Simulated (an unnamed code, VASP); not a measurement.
**GaP in two plane-wave programs**

Wanted: the spread between two codes on one cell, functional and k mesh. The cell is taken from a series of runs on this material, whose earlier steps may have relaxed, scaled, displaced or heated it; both programs get it as it stands.

Method: plane waves, with VASP 6.6.1 beside it; r2SCAN, in the unnamed code.

## 1. Set-up

It takes space group F-43m (No. 216, cubic). Conventional cell: a = 5.452 Å, b = 5.452 Å, c = 5.452 Å, α = 90.00°, β = 90.00°, γ = 90.00°. Nearest to Ga lie 4 P at 2.36 Å. Nearest to P lie 4 Ga at 2.36 Å. Farther neighbours are not listed.

Structure file:

```cif
data_structure
_symmetry_space_group_name_H-M 'F-43m'
_symmetry_Int_Tables_number 216
_cell_length_a 5.4515
_cell_length_b 5.4515
_cell_length_c 5.4515
_cell_angle_alpha 90.000
_cell_angle_beta 90.000
_cell_angle_gamma 90.000
_cell_volume 162.01
loop_
_atom_site_label
_atom_site_type_symbol
_atom_site_symmetry_multiplicity
_atom_site_Wyckoff_symbol
_atom_site_fract_x
_atom_site_fract_y
_atom_site_fract_z
_atom_site_occupancy
Ga1 Ga 4 a 0.00000 0.00000 0.00000 1
P1 P 4 d 0.25000 0.25000 0.75000 1
```

## 2. The unnamed code: zone-centre phonons, r2SCAN

The unnamed code runs on its default PAW (the set named soft_2) files.

Second derivatives magnify differences that forces hide, and they need a tight electronic threshold.

input.yaml reads:

```yaml
crystal:
  lattice:
    - [0.0, 2.7257521127, 2.7257521127]
    - [2.7257521127, 0.0, 2.7257521127]
    - [2.7257521127, 2.7257521127, 0.0]
  atoms:
    - { symbol: Ga, position: [0.0, 0.0, 0.0] }
    - { symbol: P, position: [0.25, 0.25, 0.25] }
kpoints:
  mp_grid: { grid: [8, 8, 8] }
hamiltonian:
  xc: r2scan
scf:
  occupations: { method: fixed }
output:
  eigenvalues: true
phonons:
  method: dfpt
  qmesh: [4, 4, 4]
  temperatures: { t_max: 1000, t_step: 50 }
  qpath:
    path:
      - [[0.0, 0.0, 0.0], [-0.5, -0.5, 0.0], [-0.375, -0.375, 0.25]]
      - [[-0.375, 0.0, 0.375], [0.0, 0.0, 0.0], [0.0, 0.0, 0.5], [-0.5, -0.25, 0.25], [-0.5, -0.5, 0.0]]
    npoints: 10
  non_analytic_term:
    high_frequency_dielectric_tensor: [[9.3636, 0.0, 0.0], [0.0, 9.3636, 0.0], [0.0, 0.0, 9.3636]]
    born_effective_charges:
      - { species: Ga, tensor: [[2.1481, 0.0, 0.0], [0.0, 2.1481, 0.0], [0.0, 0.0, 2.1481]] }
      - { species: P, tensor: [[-2.1481, 0.0, 0.0], [0.0, -2.1481, 0.0], [0.0, 0.0, -2.1481]] }
    source: "zone-centre run at this cell"
```

Started as:

```sh
$ dft run input.yaml --threads 4 --pin off --max-ram 7168MiB --backend cpu --events-out ev --progress --plain --runs-dir out
```

Numbers of over 12 decimals in the logs are rounded to 6 here.

Log:

```text
Warning: phonons: the dynamical matrix that this run interpolates holds no multipole term above the dipole-dipole one, and a site of this crystal is no centre of inversion, so its interpolated transverse optical and acoustic branches and sound speeds can stay off near Gamma, and the density of states and the thermodynamics with them. What a run solves at a wave vector of phonons.qpoints, Gamma apart, where the deck admits one, is free of this, and under fd what a larger phonons.supercell samples
Engine: dft, x86_64-unknown-linux-gnu
Pseudopotentials: kind: paw
Pseudopotential: Ga, paw, valence charge 13, recommended cutoff 500 eV (meta_gga), Ga.paw
Pseudopotential: P, paw, valence charge 5, recommended cutoff 500 eV (meta_gga), P.paw
Functional definition: r2SCAN
  parameter k0 = 0.174
  parameter k1 = 0.065
  parameter a1 = 4.9479
  exchange = r2scan_x(k0 = k0, k1 = k1, a1 = a1)
  correlation = r2scan_c
Crystal: 2 atoms, lattice volume = 40.503 Å³
Basis set: ecut = 500 eV, 965 PW (Γ), exchange–correlation on 150×150×150 points (125 copies of the dense FFT grid, shifted against one another)
Bands: 13, of which v1, the nominal top of the filled ones, is band 9 counted from 1 (8 counted from 0)
Symmetry: 24 space group operations
k-points: 95 of 512 (irreducible under 4 space group operations, time reversal used)
Non-local potential: Ga, projectors of the file, l = 0: 2, l = 1: 2, l = 2: 3, l = 3: 1
Non-local potential: P, projectors of the file, l = 0: 2, l = 1: 2, l = 2: 2
PAW form: soft (Blöchl's): semilocal exchange-correlation on the pseudo side does not see the compensation charge
PAW frozen core: Ga, regenerated for the run's functional (the file was generated under x = pbe(κ = 0.804, μ = 0.219515), c = pbe(β = 0.066725))
PAW frozen core: P, regenerated for the run's functional (the file was generated under x = pbe(κ = 0.804, μ = 0.219515), c = pbe(β = 0.066725))
PAW one-centre angular grid: Ga, 590 points (default); XC on 160 Gauss nodes
PAW one-centre angular grid: P, 302 points (default); XC on 160 Gauss nodes
Initial density: superposition of atomic densities (neutral atoms: chi_scale 0, normalization atom), corrected by the library's trained network
Initial wavefunctions: pseudopotential atomic-orbital guess
Functional: x = r2scan, c = r2scan; τ floored in thin density (d = 2e-4 eV/Å³)
SCF iter   1: F=—  HF=-4550.473718 eV  |F-HF|=—  |Δ(HF+E_count)|=         —  Δρ=8.75e-3  dr2=1.84e-2  dr2_τ=7.34e-3  ethr=1.77e-3  ⟨swp⟩=5.0  Hψ=6621  notcnv=0  defer=177
preconditioner: auto → none  [insulator: Δε(μ)=1.829 eV  Ē_g=16.399 eV  n_scr=14 (ndim 8)  ℏωp=24.8 eV  f_vac=0.013  ε∞_Penn≈3.3]
SCF iter   2: F=—  HF=-4550.484157 eV  |F-HF|=—  |Δ(HF+E_count)|=   1.04e-2  Δρ=2.32e-3  dr2=3.08e-3  dr2_τ=9.71e-5  ethr=1.02e-4  ⟨swp⟩=2.9  Hψ=3173  notcnv=0  defer=179
SCF iter   3: F=—  HF=-4550.482633 eV  |F-HF|=—  |Δ(HF+E_count)|=   1.52e-3  Δρ=1.72e-3  dr2=5.14e-4  dr2_τ=7.41e-6  ethr=1.71e-5  ⟨swp⟩=2.4  Hψ=2331  notcnv=0  defer=181
SCF iter   4: F=—  HF=-4550.482863 eV  |F-HF|=—  |Δ(HF+E_count)|=   2.30e-4  Δρ=2.43e-4  dr2=4.15e-5  dr2_τ=4.96e-7  ethr=2.85e-6  ⟨swp⟩=2.9  Hψ=2264  notcnv=0  defer=180
SCF iter   5: F=—  HF=-4550.482851 eV  |F-HF|=—  |Δ(HF+E_count)|=   1.17e-5  Δρ=8.32e-5  dr2=2.45e-6  dr2_τ=2.90e-8  ethr=2.30e-7  ⟨swp⟩=2.0  Hψ=1529  notcnv=0  defer=128
SCF iter   6: F=—  HF=-4550.482851 eV  |F-HF|=—  |Δ(HF+E_count)|=   5.40e-7  Δρ=9.68e-6  dr2=3.77e-8  dr2_τ=3.41e-9  ethr=1.36e-8  ⟨swp⟩=2.0  Hψ=2090  notcnv=0  defer=120
SCF iter   7: F=—  HF=-4550.482851 eV  |F-HF|=—  |Δ(HF+E_count)|=   3.93e-7  Δρ=2.59e-6  dr2=2.31e-9  dr2_τ=4.85e-11  ethr=2.09e-10  ⟨swp⟩=2.0  Hψ=2090  notcnv=0  defer=106
SCF iter   8: F=—  HF=-4550.482851 eV  |F-HF|=—  |Δ(HF+E_count)|=  8.19e-12  Δρ=3.07e-7  dr2=2.84e-11  dr2_τ=2.92e-13  ethr=1.28e-11  ⟨swp⟩=2.0  Hψ=2079  notcnv=0  defer=106
SCF iter   9: F=-4550.482851 eV  HF=-4550.482851 eV  |F-HF|=1.82e-12  |Δ(HF+E_count)|=  9.09e-13  Δρ=6.88e-8  dr2=2.29e-12  dr2_τ=1.07e-14  ethr=1.00e-12  ⟨swp⟩=8.9  Hψ=7981  notcnv=0
SCF 1 converged in 9 iterations: F = -4550.482851 eV  dr2 = 2.29e-12
  Residual-converged pass: ⟨swp⟩=1.0  Hψ=1620  notcnv=0  max |occ|·‖R‖ = 7.0e-9 eV (tolerance 1.0e-8 eV)  dr2=2.29e-12  dr2_τ=1.07e-14  dr2_onsite=8.18e-13  max |Δocc| = 0.0e0
  greatest PAW one-centre occupation: 0.993 electrons in one spin orbital (limit 2), on the Ga atom at site 0 (counted from 0), in its partial waves of l = 2
DFPT response loops at Γ: preconditioner auto → none (the input reference at scf.mixing.eps_inf says where Resta's filter doesn't serve); β = 0.50; Broyden in place of MSR1
NSCF: frozen V_eff on 29 k-points
NSCF: frozen V_eff on 576 k-points
DFPT response loops at q = (0, 0, 0.25) (fractional): mixed as the last ones told, above
NSCF: frozen V_eff on 300 k-points
DFPT response loops at q = (0, 0, -0.5) (fractional): preconditioner auto → Resta (q_TF=auto, 2.383 Å⁻¹)  ε∞=5.6 (no band partly filled); β = 1.00, the filter's whole step (`scf.mixing.beta` (0.50) is not read by the response loops at its default; to damp them type it under 1.00, their step now; it binds the ground state too); Broyden in place of MSR1
NSCF: frozen V_eff on 328 k-points
DFPT response loops at q = (0, 0.25, 0.25) (fractional): preconditioner auto → none (the input reference at scf.mixing.eps_inf says where Resta's filter doesn't serve); β = 0.50; Broyden in place of MSR1
NSCF: frozen V_eff on 1024 k-points
DFPT response loops at q = (0, 0.25, -0.5) (fractional): preconditioner auto → Resta (q_TF=auto, 2.383 Å⁻¹)  ε∞=5.6 (no band partly filled); β = 1.00, the filter's whole step (`scf.mixing.beta` (0.50) is not read by the response loops at its default; to damp them type it under 1.00, their step now; it binds the ground state too); Broyden in place of MSR1
NSCF: frozen V_eff on 576 k-points
DFPT response loops at q = (0, 0.25, -0.25) (fractional): preconditioner auto → none (the input reference at scf.mixing.eps_inf says where Resta's filter doesn't serve); β = 0.50; Broyden in place of MSR1
NSCF: frozen V_eff on 190 k-points
DFPT response loops at q = (0, -0.5, -0.5) (fractional): preconditioner auto → Resta (q_TF=auto, 2.383 Å⁻¹)  ε∞=5.6 (no band partly filled); β = 1.00, the filter's whole step (`scf.mixing.beta` (0.50) is not read by the response loops at its default; to damp them type it under 1.00, their step now; it binds the ground state too); Broyden in place of MSR1
NSCF: frozen V_eff on 328 k-points
DFPT response loops at q = (0.25, -0.5, -0.25) (fractional): mixed as the last ones told, above
SCF converged after 9 iterations
Free energy (F): -4550.482851 eV
Harris-Foulkes:  -4550.482851 eV  (|F-HF|=1.82e-12)
Internal energy: -4550.482851 eV  (E = F + TS)
E sigma→0 (E₀):  -4550.482851 eV
Fermi energy:    6.892703 eV
--- Per-component energies (eV) ---
  E_band       = -67.729775
  E_kinetic    = 185.463966
  E_local      = -2203.067088  (includes V_loc(G=0)·N_el)
  E_nonlocal   = 460.450470
  E_hartree    = 1020.626165
  E_xc         = -120.980848
  E_vxc        = -124.821510  (∫ρ·V_xc dr)
  E_paw        = -2579.828421  (= ΣΔE_a)
  E_vpaw       = -433.022896  (= ΣTr[D̂ρ^β])
  E_aug_tail   = -0.000042  (compensation charges beyond the density's cutoff)
  E_vtau       = 6.015056  (kinetic-family band-sum trace: ∫τ·v_τ [+ j·A + Jᵃ·Aᵃ] dr)
  E_ewald      = -1312.403141
  E_core_change = -0.743912  (= ΣΔE_core)
  E_smearing   = -0.000000  (= −TS)
  E_closure    = 0.000000  (closes the sum)
  Σ components = -4550.482851   (vs F -4550.482851, Δ=0.00e0)
--- Band table (eV; the first three rows and the last of 95) ---
  k-point 0: bands = [... 5 lower, -6.1288, 6.8927, 6.8927, 6.8927, 9.2531, 11.0659, 11.0659, 11.0659]
  k-point 1: bands = [... 5 lower, -5.9153, 5.2687, 6.6539, 6.6539, 9.7829, 11.4318, 11.4318, 11.7501]
  k-point 2: bands = [... 5 lower, -5.3133, 2.9269, 6.2013, 6.2013, 9.4357, 11.9615, 11.9615, 13.7793]
  k-point 94: bands = [... 5 lower, -2.9401, 0.1563, 3.1829, 3.3527, 11.9255, 12.1854, 13.4341, 13.4749]
--- Phonons (Γ-DFPT): 2 representative perturbations + reference, on 95 of 512 k-points (Σ response iterations 11) ---
  k mesh reduced under 4 symmetry operations, with k and −k counted as one. Each operation leaves every solved perturbation unchanged. A smaller set is not considered because the functional reads the kinetic-energy density
  ASR residual: 1.484e-4 → 0.000e0 eV/Å²; symmetrization residual: 1.057e-5 eV/Å²
  ASR residual per site (eV/Å²): 4.81e-6 1.48e-4
  Γ frequencies (cm⁻¹): 0.00 0.00 0.00 359.66 359.66 359.66
--- Phonons (arbitrary-q DFPT): 8 irreducible q on the 4×4×4 mesh ---
  q = [0.0000, 0.0000, 0.0000] (star 1, of the zone-centre solve; hermiticity 2.07e-6, symmetrization 9.12e-14): -0.00 -0.00 0.00 359.66 359.66 359.66
  q = [0.0000, 0.0000, 0.2500] (star 8, 2 solved perturbations on 288 of 512 k-point pairs; hermiticity 5.64e-7, symmetrization 1.02e-12): 69.66 69.66 162.44 357.28 357.28 386.52
  q = [0.0000, 0.0000, -0.5000] (star 4, 2 solved perturbations on 150 of 512 k-point pairs; hermiticity 4.51e-7, symmetrization 3.80e-13): 84.40 84.40 234.33 357.61 357.61 372.00
  q = [0.0000, 0.2500, 0.2500] (star 6, 4 solved perturbations in 528 linear systems a pass and spin channel, the states on 164 of 512 k-point pairs; hermiticity 1.37e-6, symmetrization 3.78e-13): 93.20 93.20 167.35 356.03 356.03 388.38
  q = [0.0000, 0.2500, -0.5000] (star 24, 4 solved perturbations in 1600 linear systems a pass and spin channel, the states on 512 of 512 k-point pairs; hermiticity 1.20e-6, symmetrization 3.51e-13): 104.26 135.29 214.27 344.25 356.07 387.79
  q = [0.0000, 0.2500, -0.2500] (star 12, 4 solved perturbations in 904 linear systems a pass and spin channel, the states on 288 of 512 k-point pairs; hermiticity 1.55e-6, symmetrization 7.44e-13): 98.66 134.73 193.40 345.55 354.01 390.97
  q = [0.0000, -0.5000, -0.5000] (star 3, 4 solved perturbations in 308 linear systems a pass and spin channel, the states on 95 of 512 k-point pairs; hermiticity 8.00e-7, symmetrization 1.57e-13): 108.75 108.75 251.99 357.97 357.97 368.90
  q = [0.2500, -0.5000, -0.2500] (star 6, 4 solved perturbations in 502 linear systems a pass and spin channel, the states on 164 of 512 k-point pairs; hermiticity 1.83e-7, symmetrization 3.24e-13): 128.03 148.89 216.44 329.13 360.49 392.43
  sum rule: each row above includes the acoustic sum rule's correction from the zone centre's row sums; it moved no ω² by more than (1.14 cm⁻¹)²
  mesh force constants: q→R imaginary residual 1.70e-18; ASR residual 1.484e-4 → 0.000e0 eV/Å²; symmetrization residual 5.329e-15 eV/Å²
  interpolated dispersion: 63 rows × 6 modes
  density of states and harmonic sums: on the 20×20×20 q-mesh, interpolated from the force constants of a 4×4×4 supercell (with the dipole–dipole term of supplied tensors)
  largest difference from the sums on the solved wave vectors: F 1.00e-2 eV, S 1.40e-5 and C_V 4.00e-6 eV/K
  zero-point energy: 0.093478 eV/cell   skipped modes (ω ≤ 0): 3   left out of the sums: 6.25e-5 of the cell's modes: C_V's classical limit lies that fraction below 3 k_B per atom; for a crystal, a wire or a layer, F and S can be off by more, and a phonons.interpolated_qmesh denser along its periods is the remedy for the sampling
```

Run time: 8.7 min. Hardware: 4 threads of AMD EPYC 7R43 (Zen 3), shared host; peak memory 1.8 GiB.

(Part 1 of 2 ends here.)

[Lines on the potential files, build, host, timing and source positions are cut from VASP's logs without a mark.]

[Logs are printed without paths, hosts, clocks, repeated set-up lines and the standing remarks that a program may print on its own settings, such as how far it seeks lower states.]

[Hosts, paths, dates, database ids (printed as entryN), source tags and the programs' standing remarks are cut or masked in the printed files.]

[VASP runs that did not converge can be left out without a line of their own.]
